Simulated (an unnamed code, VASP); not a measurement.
# Cross-check of NiSe between VASP and the unnamed code, part 2 of 2

One calculation is typed for both programs; each brings its own data sets and cutoff. How far apart do they land?  The cell comes out of the VASP series on this material, whose earlier steps may have relaxed, scaled or displaced it; both programs get it as it stands.

VASP 6.6.1 and the unnamed code.

So far: Starting point; VASP: relaxation of cell and atoms, PBEsol.

## 3. The unnamed code: relaxation of cell and atoms, PBEsol

Level of this step: the unnamed code beside VASP: Kohn-Sham DFT, plane waves, PBEsol (unnamed code).

The unnamed code runs on its default PAW (the set named soft_2) files.

The same cell, functional, mesh and smearing now go to the unnamed code, which takes its cutoff from its data sets.

input.yaml

```yaml
crystal:
  lattice:
    - [3.6529905108, 0.0, 0.0]
    - [-1.8264952554, 3.1635825821, 0.0]
    - [0.0, 0.0, 5.1028062074]
  atoms:
    - { symbol: Se, position: [0.6666666667, 0.3333333333, 0.75] }
    - { symbol: Se, position: [0.3333333333, 0.6666666667, 0.25] }
    - { symbol: Ni, position: [0.0, 0.0, 0.5], spin: 1.0 }
    - { symbol: Ni, position: [0.0, 0.0, 0.0], spin: 1.0 }
hamiltonian:
  xc: pbesol
  pseudopotentials: { kind: paw }
magnetization:
  spin_polarized: true
kpoints:
  mp_grid: { grid: [16, 16, 10] }
scf:
  occupations: { method: gaussian, width: 0.05 }
relax:
  f_tol: 0.01
  max_steps: 60
  cell: { stress_tol: 0.05 }
output:
  forces: true
  stress: true
```

Command:

```sh
$ dft run input.yaml --threads 4 --pin off --max-ram 9216MiB --backend cpu --events-out ev --progress --plain --runs-dir out
```

Numbers of over 12 decimals in the logs are rounded to 6 here.

The program printed:

```text
Engine: dft, aarch64-unknown-linux-gnu
Pseudopotentials: kind: paw
Pseudopotential: Se, paw, valence charge 16, recommended cutoff 420 eV (normal), Se.paw
Pseudopotential: Ni, paw, valence charge 18, recommended cutoff 420 eV (normal), Ni.paw
Functional definition: PBEsol
  exchange = pbesol_x
  correlation = pbesol_c
Crystal: 4 atoms, lattice volume = 58.971 Å³
Basis set: ecut = 420 eV, 1145 PW (Γ), exchange–correlation on 50×50×72 points (8 copies of the dense FFT grid, shifted against one another)
Bands: 42, of which v1, the nominal top of the filled ones, is band 34 counted from 1 (33 counted from 0)
Symmetry: 24 space group operations
Space group: P63/mmc (ITA 194), of the structure as read, at distance tolerance 3.9e-5 Å
Magnetic group: BNS 194.263 (UNI 1493), of the structure as read, at distance tolerance 3.9e-5 Å
k-points: 180 of 2560
Non-local potential: Se, projectors of the file, l = 0: 2, l = 1: 2, l = 2: 3, l = 3: 1
Non-local potential: Ni, projectors of the file, l = 0: 3, l = 1: 2, l = 2: 3, l = 3: 1
PAW form: soft (Blöchl's): semilocal exchange-correlation on the pseudo side does not see the compensation charge
PAW frozen core: Se, regenerated for the run's functional, and the local potential with it (the file was generated under x = pbe(κ = 0.804, μ = 0.219515), c = pbe(β = 0.066725))
PAW frozen core: Ni, regenerated for the run's functional, and the local potential with it (the file was generated under x = pbe(κ = 0.804, μ = 0.219515), c = pbe(β = 0.066725))
PAW one-centre angular grid: Se, 590 points (default); XC on 64 Gauss nodes
PAW one-centre angular grid: Ni, 590 points (default); XC on 64 Gauss nodes
Initial density: superposition of atomic densities (chi_scale 0.1, normalization cell)
Starting moments: Σ|m| = 2 μB on 2 of 4 sites
Initial wavefunctions: pseudopotential atomic-orbital guess
Functional: x = pbesol(κ = 0.804, μ = 0.123457), c = pbesol(β = 0.046)
iter 1 solved again at ethr=8.25e-4 eV; its pass at ethr=3.10e-3 eV (dr2=5.61e-1 eV) is discarded
SCF iter   1: F=—  HF=-22455.324983 eV  |F-HF|=—  |Δ(HF+E_count)|=         —  Δρ=3.57e-2 (↑1.54e-2 ↓3.57e-2)  dr2=5.65e-1  dr2_m=1.99e-1  M=1.497 μB ∫|m|=1.514 μB  β_m=0.30  ethr=8.25e-4  ⟨swp⟩=1.2  Hψ=69414  notcnv=0
Mixer restart at iter 1: flushing history
preconditioner: auto → Kerker (q_TF=auto, 2.794 Å⁻¹)  [metal: Δε(μ)=0.002 eV  Ē_g=9.321 eV  σ=0.050 eV  W_gap=0.03  n_scr=22 (ndim 8)  ℏωp=27.4 eV  f_vac=0.000  D(μ)=4.08/eV (n_scr^D=40)]
spin=Collinear: Kerker preconditioning applied to the charge; magnetization (m = ρ↑ − ρ↓) channel mixes plain (no charge-response kernel on spin).
SCF iter   2: F=—  HF=-22456.696919 eV  |F-HF|=—  |Δ(HF+E_count)|=    1.37e0  Δρ=4.04e-2 (↑1.25e-2 ↓4.04e-2)  dr2=8.81e-1  dr2_m=2.67e-1  M=1.283 μB ∫|m|=1.305 μB  β_m=0.65  ethr=8.25e-4  ⟨swp⟩=2.0  Hψ=17926  notcnv=0  defer=1
SCF iter   3: F=—  HF=-22458.586239 eV  |F-HF|=—  |Δ(HF+E_count)|=    1.89e0  Δρ=4.02e-2 (↑1.32e-2 ↓4.02e-2)  dr2=9.24e-1  dr2_m=3.29e-1  M=0.973 μB ∫|m|=1.007 μB  β_m=0.32  ethr=8.25e-4  ⟨swp⟩=3.0  Hψ=23214  notcnv=0  defer=34
SCF iter   4: F=—  HF=-22458.977278 eV  |F-HF|=—  |Δ(HF+E_count)|=   3.91e-1  Δρ=2.50e-2 (↑1.18e-2 ↓2.50e-2)  dr2=2.58e-1  dr2_m=1.53e-1  M=0.725 μB ∫|m|=0.752 μB  β_m=0.41  ethr=8.25e-4  ⟨swp⟩=2.0  Hψ=20016  notcnv=0  defer=1022
SCF iter   5: F=—  HF=-22459.579923 eV  |F-HF|=—  |Δ(HF+E_count)|=         —  Δρ=2.63e-2 (↑2.63e-2 ↓4.99e-3)  dr2=2.88e-1  dr2_m=8.57e-2  M=0.098 μB ∫|m|=0.114 μB  β_m=0.60  ethr=3.79e-4  ⟨swp⟩=3.0  Hψ=27444  notcnv=0  defer=1014
Mixer restart at iter 5: flushing history
SCF iter   6: F=—  HF=-22459.550236 eV  |F-HF|=—  |Δ(HF+E_count)|=   2.97e-2  Δρ=1.52e-2 (↑3.02e-3 ↓1.52e-2)  dr2=8.87e-2  dr2_m=2.68e-2  M=0.060 μB ∫|m|=0.069 μB  β_m=0.58  ethr=3.79e-4  ⟨swp⟩=3.0  Hψ=27726  notcnv=0  defer=1019
SCF iter   7: F=—  HF=-22459.533836 eV  |F-HF|=—  |Δ(HF+E_count)|=   1.64e-2  Δρ=1.16e-2 (↑1.16e-2 ↓2.97e-3)  dr2=7.35e-2  dr2_m=1.16e-2  M=0.046 μB ∫|m|=0.052 μB  β_m=0.57  ethr=1.30e-4  ⟨swp⟩=3.0  Hψ=30161  notcnv=0  defer=1019
SCF iter   8: F=—  HF=-22459.515905 eV  |F-HF|=—  |Δ(HF+E_count)|=   1.79e-2  Δρ=2.00e-3 (↑1.12e-3 ↓2.00e-3)  dr2=1.34e-3  dr2_m=1.19e-3  M=0.019 μB ∫|m|=0.021 μB  β_m=0.79  ethr=1.08e-4  ⟨swp⟩=2.0  Hψ=22406  notcnv=0  defer=1014
SCF iter   9: F=—  HF=-22459.516373 eV  |F-HF|=—  |Δ(HF+E_count)|=   4.68e-4  Δρ=4.89e-4 (↑3.57e-4 ↓4.89e-4)  dr2=1.90e-4  dr2_m=7.49e-5  M=0.004 μB ∫|m|=0.005 μB  β_m=0.77  ethr=1.96e-6  ⟨swp⟩=2.3  Hψ=21741  notcnv=0  defer=1014
SCF iter  10: F=—  HF=-22459.516362 eV  |F-HF|=—  |Δ(HF+E_count)|=   1.04e-5  Δρ=2.17e-4 (↑2.17e-4 ↓1.39e-4)  dr2=5.82e-5  dr2_m=1.84e-6  M=0.001 μB ∫|m|=0.001 μB  β_m=0.82  ethr=2.80e-7  ⟨swp⟩=2.1  Hψ=24161  notcnv=0  defer=1014
SCF iter  11: F=—  HF=-22459.516390 eV  |F-HF|=—  |Δ(HF+E_count)|=   2.79e-5  Δρ=1.21e-4 (↑1.21e-4 ↓1.09e-4)  dr2=2.33e-5  dr2_m=7.65e-8  M=0.000 μB ∫|m|=0.000 μB  β_m=0.89  ethr=8.56e-8  ⟨swp⟩=2.0  Hψ=21376  notcnv=0  defer=1014
SCF iter  12: F=—  HF=-22459.516394 eV  |F-HF|=—  |Δ(HF+E_count)|=   3.68e-6  Δρ=2.17e-5 (↑1.77e-5 ↓2.17e-5)  dr2=8.87e-7  dr2_m=6.59e-8  M=-0.000 μB ∫|m|=0.000 μB  β_m=0.95  ethr=3.43e-8  ⟨swp⟩=3.0  Hψ=25961  notcnv=0  defer=1014
SCF iter  13: F=—  HF=-22459.516394 eV  |F-HF|=—  |Δ(HF+E_count)|=   1.92e-7  Δρ=1.02e-5 (↑1.02e-5 ↓3.08e-6)  dr2=5.47e-8  dr2_m=1.54e-8  M=-0.000 μB ∫|m|=0.000 μB  β_m=0.97  ethr=1.30e-9  ⟨swp⟩=2.0  Hψ=20838  notcnv=0  defer=1014
SCF iter  14: F=—  HF=-22459.516394 eV  |F-HF|=—  |Δ(HF+E_count)|=   3.22e-8  Δρ=5.77e-6 (↑5.77e-6 ↓4.82e-6)  dr2=5.52e-8  dr2_m=2.01e-10  M=-0.000 μB ∫|m|=0.000 μB  β_m=0.99  ethr=8.04e-11  ⟨swp⟩=1.6  Hψ=17574  notcnv=0  defer=1014
SCF iter  15: F=—  HF=-22459.516394 eV  |F-HF|=—  |Δ(HF+E_count)|=   1.56e-9  Δρ=6.61e-7 (↑6.61e-7 ↓3.18e-7)  dr2=3.20e-10  dr2_m=5.39e-11  M=-0.000 μB ∫|m|=0.000 μB  β_m=0.94  ethr=8.04e-11  ⟨swp⟩=2.0  Hψ=18203  notcnv=0  defer=1014
SCF iter  16: F=-22459.516394 eV  HF=-22459.516394 eV  |F-HF|=7.35e-10  |Δ(HF+E_count)|=  3.64e-12  Δρ=6.52e-7 (↑6.16e-7 ↓6.52e-7)  dr2=7.66e-10  dr2_m=1.91e-13  M=-0.000 μB ∫|m|=0.000 μB  ethr=1.00e-12  ⟨swp⟩=1.5  Hψ=41563  notcnv=0
WARN: the starting moments were not kept: the SCF closed with an absolute magnetisation of 7.3e-7 μB, where they sum to 2 μB in size (2 sites). That is at most 0.1 of that sum. Measured as dr2_m measures the in/out step, that magnetisation stands 4.9e-13 eV from none, at or under the dr2_threshold of 1.0e-7 eV: it is no larger than a step whose dr2_m would equal this threshold. The system may hold no moment; this SCF [...]
SCF 1 converged in 16 iterations: F = -22459.516394 eV  dr2 = 7.66e-10
  greatest PAW one-centre occupation: 1.001 electrons in one spin orbital (limit 2), on the Ni atom at site 3 (counted from 0), in its partial waves of l = 1
relax step   1: F+E_penalty+E_count = -22459.51639431 eV  Δ(F+E_penalty+E_count) = +0.000e0 eV  max|allowed force component| = 3.412e-17 eV/Å  Δτ_max = 0.0000 Å  P = -0.290 GPa  Ω = 58.971 Å³  (16 SCF iters, dr2 threshold 1.00e-7 eV, accepted)
[...]
relax step   2: F+E_penalty+E_count = -22459.51652137 eV  Δ(F+E_penalty+E_count) = -1.271e-4 eV  max|allowed force component| = 5.089e-17 eV/Å  Δτ_max = 0.0000 Å  P = -0.072 GPa  Ω = 58.877 Å³  energy of the carried Pulay correction = +1.928e-5 eV  (7 SCF iters, dr2 threshold 2.35e-7 eV, accepted)
[...]
relax step   3: F+E_penalty+E_count = -22459.51653460 eV  Δ(F+E_penalty+E_count) = -1.324e-5 eV  max|allowed force component| = 3.238e-17 eV/Å  Δτ_max = 0.0000 Å  P = -0.001 GPa  Ω = 58.847 Å³  energy of the carried Pulay correction = +2.560e-5 eV  (7 SCF iters, dr2 threshold 1.33e-8 eV, accepted)
[...]
relax step   4: F+E_penalty+E_count = -22459.51650769 eV  Δ(F+E_penalty+E_count) = +2.691e-5 eV  max|allowed force component| = 3.238e-17 eV/Å  Δτ_max = 0.0000 Å  P = -0.000 GPa  Ω = 58.847 Å³  stress off target by 2.85e-3 GPa  SCF on the basis re-selected at this cell (its energy is not comparable with the rows above)  (8 SCF iters)
basis re-selected at this cell: Δ(F+E_penalty+E_count) = +2.691e-5 eV, ΔP = +0.000 GPa vs the last step (what re-selecting the basis moved, of the pressure what is left beyond the Pulay correction that the steps carried, after the strain that the cell walked since its last selection, with what the two solves' SCF thresholds leave and, on support functions, any second-order correction that the steps lacked; it is no m [...]
SCF converged after 8 iterations
Magnetization: -0.0000 μB (34.0000 up, 34.0000 down)
Absolute magnetization: 0.0000 μB (∫|ρ↑−ρ↓|, with the PAW one-centre terms)
Spin contamination: 0.0000 ħ² per cell (⟨S²⟩ above its minimum at these occupations)
Per-site moments (μB) at R_I (Å): [(-1.379393580863193e-9, 1.016017), (-1.3793934590932713e-9, 1.016017), (-6.873255863472171e-9, 1.016017), (-6.873255548786612e-9, 1.016017)]
Free energy (F): -22459.516508 eV
Harris-Foulkes:  -22459.516508 eV  (|F-HF|=1.46e-11)
Internal energy: -22459.512202 eV  (E = F + TS)
E sigma→0 (E₀):  -22459.514355 eV
Entropy (-TS):   -0.004306 eV (-1.076 meV/atom)
Fermi energy:    15.023998 eV
--- Per-component energies (eV) ---
  E_band       = -1267.673707
  E_kinetic    = 807.962582
  E_local      = -11891.549869  (includes V_loc(G=0)·N_el)
  E_nonlocal   = 104.452396
  E_hartree    = 5381.186038
  E_xc         = -376.148550
  E_vxc        = -415.694526  (∫ρ·V_xc dr)
  E_paw        = -6938.728699  (= ΣΔE_a)
  E_vpaw       = -635.215835  (= ΣTr[D̂ρ^β])
  E_aug_tail   = -0.000243  (compensation charges beyond the density's cutoff)
  E_ewald      = -9549.097335
  E_core_change = 2.411479  (= ΣΔE_core)
  E_smearing   = -0.004306  (= −TS)
  E_closure    = -0.000000  (closes the sum)
  Σ components = -22459.516508   (vs F -22459.516508, Δ=0.00e0)
--- Forces (eV/Å), atoms counted from 1 ---
  atom   1  Se     0.00000000    -0.00000000    -0.00000000
  atom   2  Se    -0.00000000     0.00000000     0.00000000
  atom   3  Ni    -0.00000000     0.00000000     0.00000000
  atom   4  Ni    -0.00000000    -0.00000000     0.00000000
  max |Σ_I F_I| component: 4.63e-18 eV/Å
--- Stress (GPa, compression-positive) ---
        0.001346      -0.000000      -0.000000
       -0.000000       0.001346      -0.000000
       -0.000000      -0.000000      -0.002850
  P = ⅓ Tr σ = -0.0001 GPa (-0.001 kbar)
--- Relaxed structure (3 steps of the walk, 3 accepted, 1 SCFs on fresh bases) ---
  F+E_penalty+E_count = -22459.51650769 eV   max|allowed force component| = 3.238e-17 eV/Å   (the final SCF, on the basis selected at the relaxed cell)
  cell:  # Å, volume = 58.8469 Å³
    - [3.649977, 0, 0]
    - [-1.824988, 3.160973, 0]
    - [0, 0, 5.100502]
  atoms:
    - { symbol: Se, position: [0.666667, 0.333333, 0.750000] }
    - { symbol: Se, position: [0.333333, 0.666667, 0.25] }
    - { symbol: Ni, position: [0, 0, 0.5] }
    - { symbol: Ni, position: [0, 0, 0] }
```

It took 56 s on 4 threads of Arm Neoverse V1, shared host; peak memory 0.85 GiB; 3.6 min of CPU time.

## 4. Differences

Known differences besides the PAW data sets themselves: both relaxations stop at a tolerance, which leaves soft axes loose, and VASP keeps its plane-wave basis; the data sets hold 68 valence electrons in the unnamed code (default PAW (the set named soft_2) files) and 32 in VASP; the cutoff is 420 eV in the unnamed code and 520 eV in VASP; the unnamed code makes its cores anew for this functional, VASP keeps those of its PBE data sets; the unnamed code adds a Pulay correction to the stress that steers its cell, VASP none. Total energies have different zeros and are not compared.

Compared:

```
                                         quantity  unnamed  VASP  difference
                                      volume (Å³)   58.85  58.98     -0.23 %
edge a after relaxation, in the typed setting (Å)   3.650  3.653     -0.08 %
edge c after relaxation, in the typed setting (Å)   5.101  5.104     -0.07 %
```

The walks stopped with 0.00 GPa left in the unnamed code and -0.01 GPa in VASP; each walk ends within a tolerance, so the volume difference is uncertain by about these residues over the bulk modulus, most in soft cells.

## 5. Results

- difference in volume (relaxation of cell and atoms, PBEsol): -0.23 %

In words: The difference in volume is -0.23 % (relaxation of cell and atoms, PBEsol), within the 1.2 % picked in this series as the mark of a large difference, as far as the stopping tolerances let one tell. How closely two codes agree says nothing of how well the functional describes the real material.

[Lines on the potential files, build, host, timing and source positions are cut from VASP's logs without a mark.]

[Logs are printed without paths, hosts, clocks, repeated set-up lines and the standing remarks that a program may print on its own settings, such as how far it seeks lower states.]

[Hosts, paths, dates, database ids (printed as entryN), source tags and the programs' standing remarks are cut or masked in the printed files.]
